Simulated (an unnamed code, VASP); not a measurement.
# Cross-check of FeBiO3 between VASP and the unnamed code, part 3 of 3

Aim: how closely do two programs agree when they are given the same cell, functional and k mesh? The cell is taken from a series of VASP runs on this material, whose earlier steps may have relaxed, scaled or displaced it; both programs get it as it stands.

VASP 6.6.1 and the unnamed code.

So far: Starting point; the unnamed code: zone-centre phonons, LDA, DFT+U; VASP: zone-centre phonons, LDA, DFT+U.

## (3) VASP: zone-centre phonons, LDA, DFT+U (continued)

Level of this step: LDA, DFT+U (Fe d 5 eV), spin-polarised from a ferromagnetic start; plane waves and PAW (Fe, Bi_d, O) (VASP).

Numbers of over 12 decimals in the logs are rounded to 6 here.

From OUTCAR (step 3):

```text
ion  position               nearest neighbor table
   1  0.222  0.222  0.222-   6 1.94   7 1.94   5 1.94   8 2.06  10 2.06   9 2.06   3 3.07   4 3.28
                             4 3.28   4 3.28   3 3.49   3 3.49   3 3.49
   2  0.722  0.722  0.722-  10 1.94   8 1.94   9 1.94   7 2.06   6 2.06   5 2.06   4 3.07   3 3.28
                             3 3.28   3 3.28   4 3.49   4 3.49   4 3.49
   3  0.995  0.995  0.995-   9 2.32  10 2.32   8 2.32   5 2.41   6 2.41   7 2.41   1 3.07   2 3.28
                             2 3.28   2 3.28   1 3.49   1 3.49   1 3.49   4 3.90   4 3.90   4 3.90
   4  0.495  0.495  0.495-   5 2.32   6 2.32   7 2.32   9 2.41  10 2.41   8 2.41   2 3.07   1 3.28
                             1 3.28   1 3.28   2 3.49   2 3.49   2 3.49   3 3.90   3 3.90   3 3.90
   5  0.392  0.536  0.939-   1 1.94   2 2.06   4 2.32   3 2.41
   6  0.939  0.392  0.536-   1 1.94   2 2.06   4 2.32   3 2.41
   7  0.536  0.939  0.392-   1 1.94   2 2.06   4 2.32   3 2.41
   8  0.439  0.036  0.892-   2 1.94   1 2.06   3 2.32   4 2.41
   9  0.036  0.892  0.439-   2 1.94   1 2.06   3 2.32   4 2.41
  10  0.892  0.439  0.036-   2 1.94   1 2.06   3 2.32   4 2.41

  LATTYP: Found a trigonal (rhomboedric) cell.
 ALAT       =     5.5195441870
 COS(alpha) =     0.5033820827

 Subroutine GETGRP returns: Found  6 space group operations
 (whereof  3 operations were pure point group operations)

The static configuration has the point symmetry C_3 .
 The point group associated with its full space group is C_3v.

 Found     32 irreducible k-points:

   k-points           NKPTS =     32   k-points in BZ     NKDIM =     32   number of bands    NBANDS=     62

   dimension x,y,z NGX =    42 NGY =   42 NGZ =   42
   dimension x,y,z NGXF=    84 NGYF=   84 NGZF=   84

   ENCUT  =  520.0 eV  38.22 Ry    6.18 a.u.  10.26 10.26 10.26*2*pi/ulx,y,z

   NELECT =      82.0000    total number of electrons

 k-points in reciprocal lattice and weights: Automatic mesh
   0.00000000  0.00000000  0.00000000       0.005
   0.16666667 -0.00000000  0.00000000       0.028
   0.33333333 -0.00000000  0.00000000       0.028
   0.50000000 -0.00000000  0.00000000       0.014
   0.16666667  0.16666667  0.00000000       0.028
   0.33333333  0.16666667 -0.00000000       0.056
   0.50000000  0.16666667  0.00000000       0.056
  -0.33333333  0.16666667  0.00000000       0.056
  -0.16666667  0.16666667  0.00000000       0.028
[...]
-0.33333333  0.50000000  0.33333333       0.028
   0.50000000  0.50000000  0.50000000       0.005

atom =   1  type =  1  l = 2

 onsite density matrix

spin component  1

  1.0212 -0.0302  0.0002 -0.0335  0.0003
 -0.0302  1.0444 -0.0003 -0.0001 -0.0340
  0.0002 -0.0003  0.9862  0.0001  0.0003
 -0.0335 -0.0001  0.0001  1.0441  0.0301
  0.0003 -0.0340  0.0003  0.0301  1.0215

spin component  2

  0.1596 -0.0439  0.0004 -0.0707  0.0005
 -0.0439  0.2037 -0.0006 -0.0001 -0.0720
  0.0004 -0.0006  0.0925  0.0001  0.0008
 -0.0707 -0.0001  0.0001  0.2034  0.0436
  0.0005 -0.0720  0.0008  0.0436  0.1604

 occupancies and eigenvectors

  o =  0.0924  v =  0.0000  0.0000  0.0000  0.0000  0.0000  0.0552  0.0799 -0.9905 -0.0020  0.0978      0.0000  0.0000  0.0000  0.0000  0.0000  0.0000  0.0000  0.0000  0.0000  0.0000
  o =  0.0951  v =  0.0000  0.0000  0.0000  0.0000  0.0000  0.2579  0.5945  0.1355 -0.1286  0.7383      0.0000  0.0000  0.0000  0.0000  0.0000  0.0000  0.0000  0.0000  0.0000  0.0000
  o =  0.0955  v =  0.0000  0.0000  0.0000  0.0000  0.0000 -0.7466 -0.1279 -0.0246 -0.5963  0.2644      0.0000  0.0000  0.0000  0.0000  0.0000  0.0000  0.0000  0.0000  0.0000  0.0000
  o =  0.2673  v =  0.0000  0.0000  0.0000  0.0000  0.0000 -0.5644  0.1266  0.0000  0.7822  0.2314      0.0000  0.0000  0.0000  0.0000  0.0000  0.0000  0.0000  0.0000  0.0000  0.0000
[...]
0.000000  0.000000  3.003687    -0.000000    0.000000    0.046367
      0.000000  0.000000  9.775142    -0.000000   -0.000000   -0.046367
      0.000000  0.000000 13.479746     0.000000   -0.000000   -0.004734
      0.000000  0.000000  6.708290     0.000000    0.000000    0.004734
     -0.397593 -1.506428  8.428086     0.013817   -0.332714   -0.234633
      1.503402  0.408888  8.428086     0.281230    0.178323   -0.234633
     -1.105808  1.097540  8.428086    -0.295048    0.154391   -0.234633
      1.105808 -2.078374  6.170934    -0.295048   -0.154391    0.234633
     -2.352829  0.081529  6.170934     0.013817    0.332714    0.234633
      1.247021  1.996845  6.170934     0.281230   -0.178323    0.234633

   2 f  =   15.669737 THz    98.455861 2PiTHz  522.686165 cm-1    64.804796 meV
             X         Y         Z           dx          dy          dz
      0.000000  0.000000  3.003687    -0.017739    0.143969    0.000000
      0.000000  0.000000  9.775142     0.017740    0.143969    0.000000
      0.000000  0.000000 13.479746     0.011163   -0.001281   -0.000000
      0.000000  0.000000  6.708290    -0.011163   -0.001281   -0.000000
     -0.397593 -1.506428  8.428086     0.064180   -0.370966   -0.371001
      1.503402  0.408888  8.428086    -0.198947    0.042768    0.169322
     -1.105808  1.097540  8.428086     0.290921    0.063775    0.201679
      1.105808 -2.078374  6.170934    -0.290922    0.063774    0.201680
     -2.352829  0.081529  6.170934    -0.064179   -0.370966   -0.371001
      1.247021  1.996845  6.170934     0.198946    0.042770    0.169321

   3 f  =   15.669737 THz    98.455861 2PiTHz  522.686165 cm-1    64.804796 meV
             X         Y         Z           dx          dy          dz
      0.000000  0.000000  3.003687     0.143969    0.017739    0.000000
      0.000000  0.000000  9.775142     0.143969   -0.017740    0.000000
      0.000000  0.000000 13.479746    -0.001281   -0.011163   -0.000000
      0.000000  0.000000  6.708290    -0.001281    0.011163    0.000000
     -0.397593 -1.506428  8.428086     0.194684   -0.039923   -0.018681
      1.503402  0.408888  8.428086    -0.219050   -0.303049    0.330637
     -1.105808  1.097540  8.428086    -0.240057    0.186818   -0.311956
      1.105808 -2.078374  6.170934    -0.240055   -0.186819    0.311955
     -2.352829  0.081529  6.170934     0.194685    0.039925    0.018683
      1.247021  1.996845  6.170934    -0.219051    0.303049   -0.330638

   4 f  =   15.667705 THz    98.443094 2PiTHz  522.618384 cm-1    64.796392 meV
             X         Y         Z           dx          dy          dz
      0.000000  0.000000  3.003687     0.000000   -0.000000    0.134609
      0.000000  0.000000  9.775142    -0.000000   -0.000000    0.134609
      0.000000  0.000000 13.479746    -0.000000    0.000000   -0.009247
      0.000000  0.000000  6.708290     0.000000    0.000000   -0.009247
     -0.397593 -1.506428  8.428086     0.021624   -0.393517   -0.072627
      1.503402  0.408888  8.428086     0.329984    0.215486   -0.072627
     -1.105808  1.097540  8.428086    -0.351608    0.178032   -0.072627
      1.105808 -2.078374  6.170934     0.351608    0.178032   -0.072627
     -2.352829  0.081529  6.170934    -0.021624   -0.393517   -0.072627
      1.247021  1.996845  6.170934    -0.329984    0.215486   -0.072627

   5 f  =   13.423274 THz    84.340916 2PiTHz  447.752213 cm-1    55.514174 meV
             X         Y         Z           dx          dy          dz
      0.000000  0.000000  3.003687    -0.000000    0.000000    0.041083
      0.000000  0.000000  9.775142    -0.000000   -0.000000   -0.041083
      0.000000  0.000000 13.479746     0.000000   -0.000000   -0.058094
      0.000000  0.000000  6.708290     0.000000    0.000000    0.058094
     -0.397593 -1.506428  8.428086     0.245892    0.194504   -0.258233
      1.503402  0.408888  8.428086    -0.291391    0.115697   -0.258233
     -1.105808  1.097540  8.428086     0.045500   -0.310201   -0.258233
      1.105808 -2.078374  6.170934     0.045500    0.310201    0.258233
     -2.352829  0.081529  6.170934     0.245892   -0.194504    0.258233
      1.247021  1.996845  6.170934    -0.291391   -0.115697    0.258233

   6 f  =   13.173772 THz    82.773248 2PiTHz  439.429722 cm-1    54.482317 meV
             X         Y         Z           dx          dy          dz
      0.000000  0.000000  3.003687     0.078173   -0.250446   -0.000000
      0.000000  0.000000  9.775142     0.078173    0.250446    0.000000
      0.000000  0.000000 13.479746    -0.004873   -0.017578   -0.000000
      0.000000  0.000000  6.708290    -0.004873    0.017578    0.000000
     -0.397593 -1.506428  8.428086    -0.064668    0.447564    0.280080
      1.503402  0.408888  8.428086     0.164153    0.126999   -0.086529
     -1.105808  1.097540  8.428086    -0.227875    0.089117   -0.193551
      1.105808 -2.078374  6.170934    -0.227875   -0.089117    0.193552
     -2.352829  0.081529  6.170934    -0.064668   -0.447564   -0.280080
      1.247021  1.996845  6.170934     0.164152   -0.126999    0.086528

   7 f  =   13.173772 THz    82.773248 2PiTHz  439.429722 cm-1    54.482317 meV
             X         Y         Z           dx          dy          dz
      0.000000  0.000000  3.003687    -0.250446   -0.078173    0.000000
      0.000000  0.000000  9.775142     0.250446   -0.078173    0.000000
      0.000000  0.000000 13.479746    -0.017578    0.004873    0.000000
      0.000000  0.000000  6.708290     0.017578    0.004873    0.000000
     -0.397593 -1.506428  8.428086    -0.005111    0.020925    0.061789
      1.503402  0.408888  8.428086     0.315454    0.249746   -0.273451
     -1.105808  1.097540  8.428086     0.353336   -0.142281    0.211662
      1.105808 -2.078374  6.170934    -0.353336   -0.142281    0.211662
     -2.352829  0.081529  6.170934     0.005111    0.020926    0.061790
      1.247021  1.996845  6.170934    -0.315454    0.249746   -0.273451

   8 f  =   11.202024 THz    70.384391 2PiTHz  373.659293 cm-1    46.327827 meV
             X         Y         Z           dx          dy          dz
      0.000000  0.000000  3.003687     0.071766    0.012084   -0.000000
      0.000000  0.000000  9.775142    -0.071772    0.012050   -0.000000
      0.000000  0.000000 13.479746    -0.010762   -0.014907   -0.000000
      0.000000  0.000000  6.708290     0.010769   -0.014902   -0.000000
     -0.397593 -1.506428  8.428086    -0.462177   -0.148505    0.159270
      1.503402  0.408888  8.428086    -0.182958    0.330517    0.073141
     -1.105808  1.097540  8.428086     0.092278   -0.150806   -0.232411
      1.105808 -2.078374  6.170934    -0.092359   -0.150588   -0.232388
     -2.352829  0.081529  6.170934     0.462097   -0.148550    0.159353
      1.247021  1.996845  6.170934     0.183104    0.330604    0.073034

   9 f  =   11.202024 THz    70.384391 2PiTHz  373.659293 cm-1    46.327827 meV
             X         Y         Z           dx          dy          dz
      0.000000  0.000000  3.003687    -0.012084    0.071766   -0.000000
      0.000000  0.000000  9.775142    -0.012050   -0.071772    0.000000
      0.000000  0.000000 13.479746     0.014907   -0.010762    0.000000
      0.000000  0.000000  6.708290     0.014902    0.010769   -0.000000
     -0.397593 -1.506428  8.428086    -0.169309    0.093606   -0.176410
      1.503402  0.408888  8.428086     0.309713   -0.185614    0.226137
     -1.105808  1.097540  8.428086    -0.171609   -0.460849   -0.049727
      1.105808 -2.078374  6.170934    -0.171566    0.460920    0.049836
     -2.352829  0.081529  6.170934    -0.169527   -0.093536    0.176335
      1.247021  1.996845  6.170934     0.309627    0.185458   -0.226172
    [... 270 further lines ...]
      1.105808 -2.078374  6.170934    -0.123408   -0.101393    0.000017
     -2.352829  0.081529  6.170934    -0.123455   -0.101383   -0.000016
      1.247021  1.996845  6.170934    -0.123440   -0.101429   -0.000002

 ELASTIC MODULI CONTR FROM IONIC RELAXATION (kBar)
 Direction    XX          YY          ZZ          XY          YZ          ZX
 --------------------------------------------------------------------------------
 XX        -526.7995    -18.9148   -434.2870      0.0000     46.8500     -0.0000
 YY         -18.9148   -526.7995   -434.2870     -0.0000    -46.8500      0.0000
 ZZ        -434.2870   -434.2870  -1153.2537     -0.0000     -0.0000     -0.0000
 XY          -0.0000     -0.0000     -0.0000   -253.9424     -0.0000     46.8500
 YZ          46.8500    -46.8500     -0.0000     -0.0000   -275.4402      0.0000
 ZX          -0.0000      0.0000     -0.0000     46.8500      0.0000   -275.4399
 --------------------------------------------------------------------------------

 total charge
# of ion       s       p       d       tot
------------------------------------------
    1        0.405   0.603   5.903   6.911
    2        0.405   0.603   5.903   6.911
    3        1.656   0.871  10.031  12.558
    4        1.656   0.871  10.031  12.558
    5        1.559   3.436   0.000   4.995
    6        1.559   3.436   0.000   4.995
    7        1.559   3.436   0.000   4.995
    8        1.559   3.436   0.000   4.995
    9        1.559   3.436   0.000   4.995
   10        1.559   3.436   0.000   4.995
--------------------------------------------------
tot         13.476  23.563  31.867  68.905

 magnetization (x)
# of ion       s       p       d       tot
------------------------------------------
    1        0.020   0.042   4.287   4.349
    2        0.020   0.042   4.287   4.349
    3        0.005   0.013   0.001   0.020
    4        0.005   0.013   0.001   0.020
    5        0.011   0.176   0.000   0.186
    6        0.011   0.176   0.000   0.186
    7        0.011   0.176   0.000   0.186
    8        0.011   0.176   0.000   0.186
    9        0.011   0.176   0.000   0.186
   10        0.011   0.176   0.000   0.186
--------------------------------------------------
tot          0.117   1.163   8.577   9.857
```

CONTCAR:

```
FeBiO3
   1.00000000000000
     2.7504224787000000    1.5879571585000001    4.5143035214999996
    -2.7504224787000000    1.5879571585000001    4.5143035214999996
     0.0000000000000000   -3.1759143169000001    4.5143035214999996
  Fe              Bi              O
     2     2     6
Direct
     0.2217903324999995    0.2217903324999995    0.2217903324999995
     0.7217903324999995    0.7217903324999995    0.7217903324999995
     0.9953359367000019    0.9953359367000019    0.9953359367000019
     0.4953359367000019    0.4953359367000019    0.4953359367000019
     0.3908287622323463    0.5353858917323471    0.9374363052323118
     0.9385438958000023    0.3919363528000019    0.5364934823000027
     0.5364934823000027    0.9385438958000023    0.3919363528000019
     0.4385438958000023    0.0364934823000027    0.8919363528000019
     0.0364934823000027    0.8919363528000019    0.4385438958000023
     0.8919363528000019    0.4385438958000023    0.0364934823000027
```

## (4) Differences

Known differences besides the potentials themselves: U acts on the PAW sphere in VASP and on atomic orbitals in the unnamed code, so only states and trends compare; the two LDA forms differ slightly; the data sets hold 98 valence electrons in the unnamed code (default PAW (the set named soft_2) files) and 82 in VASP; the cutoff is 420 eV in the unnamed code and 520 eV in VASP; VASP's log shows a relativistic correction to its local exchange, the unnamed code's none; VASP uses finite displacements, the unnamed code perturbation theory. Total energies have different zeros and are not compared.

Zone-centre modes by rising frequency (cm⁻¹; imaginary ones negative):

```
program                                                                                                                                                                                                        modes
 unnamed    0.0, 0.0, 0.0, 88.4, 88.4, 112.7, 142.1, 142.1, 160.3, 228.9, 228.9, 245.4, 258.8, 258.8, 293.1, 295.9, 295.9, 296.9, 307.3, 307.3, 312.1, 363.1, 363.1, 439.3, 465.6, 465.6, 534.6, 536.3, 536.3, 698.2
   VASP  -0.1, -0.1, -0.1, 93.3, 93.3, 113.1, 146.4, 146.4, 163.8, 241.7, 241.7, 260.4, 271.6, 271.6, 292.2, 292.2, 292.4, 295.8, 317.8, 317.8, 321.2, 373.7, 373.7, 439.4, 439.4, 447.8, 522.6, 522.7, 522.7, 671.8
```

The two lists differ in the order or number of single and degenerate modes, so they aren't paired one by one.

## (5) Outcome

```yaml
r_m_s_difference_of_the_optical_zone_centre_modes_each_program_s_sorted_by_frequency_zone_centre_phonons_lda_dft_u: 12 cm⁻¹
```

The r.m.s. difference of the optical zone-centre modes, each program's sorted by frequency is 12 cm⁻¹ (zone-centre phonons, LDA, DFT+U). How closely two codes agree says nothing of how well the functional describes the real material.

Wall times of the underlying runs (LDA+U, spin-polarised, FeBiO3, 10 atoms, k-mesh 6×6×6), on shared hosts:

| program | run | cutoff | hardware | wall time |
| --- | --- | --- | --- | --- |
| VASP | finite displacements | 520 eV | 8 MPI ranks of Intel Xeon 6975P-C (Granite Rapids) | not given |
| unnamed code | DFPT phonons | 420 eV | 4 threads of Arm Neoverse V2 | 9.9 min |

[Lines on the potential files, build, host, timing and source positions are cut from VASP's logs without a mark.]

[Logs are printed without paths, hosts, clocks, repeated set-up lines and the standing remarks that a program may print on its own settings, such as how far it seeks lower states.]

[Hosts, paths, dates, database ids (printed as entryN), source tags and the programs' standing remarks are cut or masked in the printed files.]
